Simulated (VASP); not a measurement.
# Be3N2 (R3m) in VASP: single point with PBEsol

Aim: the single point of Be3N2 with PBEsol.

Program: VASP 6.6.1. These are calculated values, not measurements. Logs are shortened: lines on timing, memory, paths and dates and some standing lists are left out, and cuts for length are marked.

## 1. The cell of the first run

Symmetry: R3m, No. 160, trigonal system. Conventional cell: a = 2.840 Å, b = 2.840 Å, c = 14.599 Å, α = 90.00°, β = 90.00°, γ = 120.00°. Be (site symmetry 3m) has 4 N at 1.65 to 2.20 Å within 2.2 Å. Within 2.2 Å of Be (site symmetry 3m) lie 4 N at 1.66 to 1.84 Å. Be (site symmetry 3m) has 4 N at 1.68 to 1.78 Å within 2.2 Å. N (site symmetry 3m) has 5 Be at 1.65 to 1.68 Å within 2.2 Å. Within 2.4 Å of N (site symmetry 3m) lie 7 Be at 1.78 to 2.20 Å.

## 2. Single point, PBEsol

File INCAR:

```
SYSTEM = Be3N2
PREC     = Accurate       ! precision mode
ENCUT    = 600            ! plane-wave cutoff, eV
EDIFF    = 1E-6           ! SCF threshold, eV
ISMEAR   = 0              ! smearing method
SIGMA    = 0.1            ! smearing width, eV
LREAL    = .False.        ! projectors in reciprocal space
LASPH    = .True.         ! aspherical terms in the spheres
NELM     = 120            ! most SCF steps
ALGO     = Normal         ! electronic algorithm
ISIF     = 2              ! what is computed and relaxed
LWAVE    = .False.        ! write WAVECAR
LCHARG   = .False.        ! write CHGCAR
GGA      = PS             ! functional
NBANDS   = 16             ! bands
GGA_COMPAT= .False.
```

File KPOINTS:

```
regular mesh
0
Gamma
  6 6 6
  0 0 0
```

File POSCAR:

```
Be3N2
1.0
    1.4198050555      0.8197248310      4.8662156628
   -1.4198050555      0.8197248310      4.8662156628
    0.0000000000     -1.6394496620      4.8662156628
Be N
3 2
Direct
    0.8590010800      0.8590010800      0.8590010800
    0.3176945600      0.3176945600      0.3176945600
    0.0888067700      0.0888067700      0.0888067700
    0.2041626800      0.2041626800      0.2041626800
    0.7084349100      0.7084349100      0.7084349100
```

Potentials or basis: VASP PAW PBE potentials, release 64 (Be, N).

Started as:

```
cat potpaw_PBE.64/Be/POTCAR potpaw_PBE.64/N/POTCAR > POTCAR
mpirun -np 1 vasp_std > vasp.out
```

OUTCAR:

```text
SYSTEM = Be3N2
   PREC = Accurate
   ENCUT = 600
   EDIFF = 1E-6
   ISMEAR = 0
   LREAL = .False.
   LASPH = .True.
   NELM = 120
   ISIF = 2
   GGA = PS

 ion  position               nearest neighbor table
   1  0.859  0.859  0.859-   4 1.65   4 1.65   4 1.65   3 2.23   3 2.23   3 2.23
   2  0.318  0.318  0.318-   4 1.66   5 1.84   5 1.84   5 1.84   3 2.24   3 2.24   3 2.24
   3  0.089  0.089  0.089-   4 1.68   5 1.78   5 1.78   5 1.78   1 2.23   1 2.23   1 2.23   2 2.24
                             2 2.24   2 2.24
   4  0.204  0.204  0.204-   1 1.65   1 1.65   1 1.65   2 1.66   3 1.68
   5  0.708  0.708  0.708-   3 1.78   3 1.78   3 1.78   2 1.84   2 1.84   2 1.84

  LATTYP: Found a trigonal (rhomboedric) cell.
 ALAT       =     5.1349634927
 COS(alpha) =     0.8470981601

  Lattice vectors:

 A1 = (   1.4198050555,   0.8197248310,   4.8662156628)
 A2 = (  -1.4198050555,   0.8197248310,   4.8662156628)
 A3 = (   0.0000000000,  -1.6394496620,   4.8662156628)

Analysis of symmetry for initial positions (statically):
=====================================================================
 Subroutine PRICEL returns:
 Original cell was already a primitive cell.

 Routine SETGRP: Setting up the symmetry group for a
 trigonal (rhombohedral) supercell.

 Subroutine GETGRP returns: Found  6 space group operations
 (whereof  6 operations were pure point group operations)
 out of a pool of 12 trial point group operations.

The static configuration has the point symmetry C_3v.

Analysis of symmetry for dynamics (positions and initial velocities):
=====================================================================
 Subroutine PRICEL returns:
 Original cell was already a primitive cell.

 Routine SETGRP: Setting up the symmetry group for a
 trigonal (rhombohedral) supercell.

 Subroutine GETGRP returns: Found  6 space group operations
 (whereof  6 operations were pure point group operations)
 out of a pool of 12 trial point group operations.

The dynamic configuration has the point symmetry C_3v.

 Subroutine INISYM returns: Found  6 space group operations
 (whereof  6 operations are pure point group operations),
 and found     1 'primitive' translations

----------------------------------------------------------------------------------------

                                     Primitive cell

  volume of cell :      33.9813

  direct lattice vectors                    reciprocal lattice vectors
[... 98 lines left out ...]
   NFREE  =      0    steps in history (QN), initial steepest desc. (CG)
   ISIF   =      2    stress and relaxation
   ISYM   =      2    0-nonsym 1-usesym 2-fastsym
   POTIM  = 0.5000    time-step for ionic-motion
   TEBEG  =    0.0;   TEEND  =   0.0 temperature during run
   PSTRESS=    0.0 pullay stress
   NELECT =      16.0000    total number of electrons
   NUPDOWN=      -1.0000    fix difference up-down
   EMIN   =  10.00;   EMAX   =-10.00  energy-range for DOS
   EFERMI =   0.00;   METHOD = LEGACY
   ISMEAR =     0;   SIGMA  =   0.10  broadening in eV -4-tet -1-fermi 0-gaus
   EFERMI_NEDOS =   21; number of points for ismear=-14 and -15
   IALGO  =     38    algorithm
   IMIX   =      4    mixing-type and parameters
     AMIX     =   0.40;   BMIX     =  1.00
     AMIX_MAG =   1.60;   BMIX_MAG =  1.00
  volume/ion in A,a.u.               =       6.80        45.86
  Fermi-wavevector in a.u.,A,eV,Ry     =   1.273606  2.406766 22.069625  1.622072
  Thomas-Fermi vector in A             =   2.406420
   LORBIT       =      0    0 simple, 1 ext, 2 COOP (PROOUT), +10 PAW based schemes
   GGA     = PS    functional components
   LHFCALC =     F    Hartree Fock is set to
   AEXX    =    0.0000 exact exchange contribution
   IVDW    =     0    specifies the selected vdW correction
   LEPSILON=     F    determine dielectric tensor
   LRPA    =     F    only Hartree local field effects (RPA)
 non-spin polarized calculation
 Gauss-broadening in eV      SIGMA  =   0.10
  energy-cutoff  :      600.00
  volume of cell :       33.98
 maximum number of plane-waves:      1142
 NGX is ok and might be reduce to    42
   NGX = 21   NGY = 21   NGZ = 21

 number of electron      15.9999999 magnetization

 Free energy of the ion-electron system (eV)
  ---------------------------------------------------
  ext. energy  EPLUGINS =         0.00000000
  ---------------------------------------------------
  free energy    TOTEN  =       -34.70618853 eV

  energy without entropy =      -34.70618853  energy(sigma->0) =      -34.70618853

 E-fermi :   6.4032     XC(G=0): -11.5318

 val. band max:        5.8884489566   @ k =   0.0000   0.0000   0.0000
 cond. band min:       8.5208108183   @ k =   0.5000   0.5000   0.0000
 fundamental gap:      2.6323618617
 Fermi energy:         6.4032105365

 k-point     1 :       0.0000    0.0000    0.0000
  band No.  band energies     occupation
      1     -10.5521      2.00000
      2      -8.3311      2.00000
      3      -1.7620      2.00000
      4       4.6894      2.00000
      5       4.6894      2.00000
      6       5.4317      2.00000
[... 433 lines left out ...]
      3      -1.1583      2.00000
      4       0.3590      2.00000
      5       1.6709      2.00000
      6       2.5561      2.00000
[... 8 lines left out ...]
     15      19.3467      0.00000
     16      20.7766      0.00000

 [... further k-points ...]

------------------------ aborting loop because EDIFF is reached ----------------------------------------

  FORCE on cell =-STRESS in cart. coord.  units (eV):
  Direction    XX          YY          ZZ          XY          YZ          ZX
  --------------------------------------------------------------------------------------
  -------------------------------------------------------------------------------------
  Total       -0.1460092     -0.1460092     -0.2483167      0.0000000      0.0000000     -0.0000000
  in kB       -6.8841650     -6.8841650    -11.7078465      0.0000000      0.0000000     -0.0000000
  external PRESSURE =      -8.4920588 kB  Pullay stress =       0.0000000 kB

 VOLUME and BASIS-vectors are now :
 -----------------------------------------------------------------------------
  energy-cutoff  :      600.00
  volume of cell :       33.98
      direct lattice vectors                 reciprocal lattice vectors
     1.419805055  0.819724831  4.866215663     0.352161022  0.203320261  0.068499499
    -1.419805055  0.819724831  4.866215663    -0.352161022  0.203320261  0.068499499
     0.000000000 -1.639449662  4.866215663     0.000000000 -0.406640522  0.068499499

 POSITION                                       TOTAL-FORCE (eV/Angst)
 -----------------------------------------------------------------------------------
      0.00000      0.00000     12.54025         0.000000      0.000000      0.004177
      0.00000      0.00000      4.63791         0.000000      0.000000     -0.037579
      0.00000      0.00000      1.29646         0.000000     -0.000000      0.027517
      0.00000      0.00000      2.98050         0.000000      0.000000      0.008116
      0.00000      0.00000     10.34219         0.000000      0.000000     -0.002232
 -----------------------------------------------------------------------------------
    total drift:                                0.000000      0.000000      0.000287

  FREE ENERGIE OF THE ION-ELECTRON SYSTEM (eV)
  ---------------------------------------------------
  free  energy   TOTEN  =       -34.7061885284 eV

  energy  without entropy=      -34.7061885284  energy(sigma->0) =      -34.70618853
```

OSZICAR:

```text
N       E                     dE             d eps       ncg     rms          rms(c)
DAV:   1     0.449075517797E+02    0.44908E+02   -0.83298E+03  1024   0.104E+03
DAV:   2    -0.340048304985E+02   -0.78912E+02   -0.72178E+02  1472   0.242E+02
DAV:   3    -0.375960846725E+02   -0.35913E+01   -0.35721E+01  1432   0.489E+01
DAV:   4    -0.376262345081E+02   -0.30150E-01   -0.30140E-01  1192   0.519E+00
DAV:   5    -0.376265710302E+02   -0.33652E-03   -0.33651E-03  1368   0.450E-01    0.940E+00
DAV:   6    -0.347905507825E+02    0.28360E+01   -0.57781E+00  1440   0.191E+01    0.343E+00
DAV:   7    -0.347435721976E+02    0.46979E-01   -0.60789E-01  1312   0.586E+00    0.258E+00
DAV:   8    -0.347158967226E+02    0.27675E-01   -0.11975E-01  1448   0.295E+00    0.759E-01
DAV:   9    -0.347061949658E+02    0.97018E-02   -0.21949E-02  1400   0.134E+00    0.251E-01
DAV:  10    -0.347061527263E+02    0.42239E-04   -0.30101E-03  1280   0.424E-01    0.823E-02
DAV:  11    -0.347061852421E+02   -0.32516E-04   -0.79378E-05  1416   0.821E-02    0.185E-02
DAV:  12    -0.347061881360E+02   -0.28939E-05   -0.12461E-05  1256   0.357E-02    0.949E-03
DAV:  13    -0.347061885284E+02   -0.39241E-06   -0.31584E-06  1304   0.138E-02
   1 F= -.34706189E+02 E0= -.34706189E+02  d E =-.162308E-14
```

stdout:

```text
POSCAR found type information on POSCAR BeN
 POSCAR found :  2 types and       5 ions
 scaLAPACK will be used
 -----------------------------------------------------------------------------
|                                                                             |
|                                                                             |
|     You enforced a specific xc type in the INCAR file but a different       |
|     I HOPE YOU KNOW WHAT YOU ARE DOING!                                     |
|                                                                             |
 -----------------------------------------------------------------------------

 LDA part: xc-table for (Slater+PW92), standard interpolation
 POSCAR, INCAR and KPOINTS ok, starting setup
 FFT: planning ... GRIDC
 FFT: planning ... GRID_SOFT
 FFT: planning ... GRID
 WAVECAR not read
 entering main loop
```

Wall time 94 s (1 thread of Intel Xeon 8259CL, shared host); peak memory 0.24 GiB.

What came out:

```yaml
Free_energy: -34.7062 eV
Pressure: -0.8 GPa
Largest_force: 0.038 eV/Å
Band_gap_on_the_k_mesh: 2.63 eV, indirect (least direct gap 3.70 eV)
```

Forces on the atoms (eV/Å):
```
Be   0.000  0.000  0.004
Be   0.000  0.000 -0.038
Be   0.000  0.000  0.028
N    0.000  0.000  0.008
N    0.000  0.000 -0.002
```

Stress tensor (GPa, compression positive):
```
-0.69  0.00  0.00
 0.00 -0.69  0.00
 0.00  0.00 -1.17
```

Caveat: the k points lie up to 0.43 Å⁻¹ apart; the PAW data sets were made with another functional, which shifts forces and pressure a little. A hybrid or GW would open this gap; PBEsol tends to underestimate it.
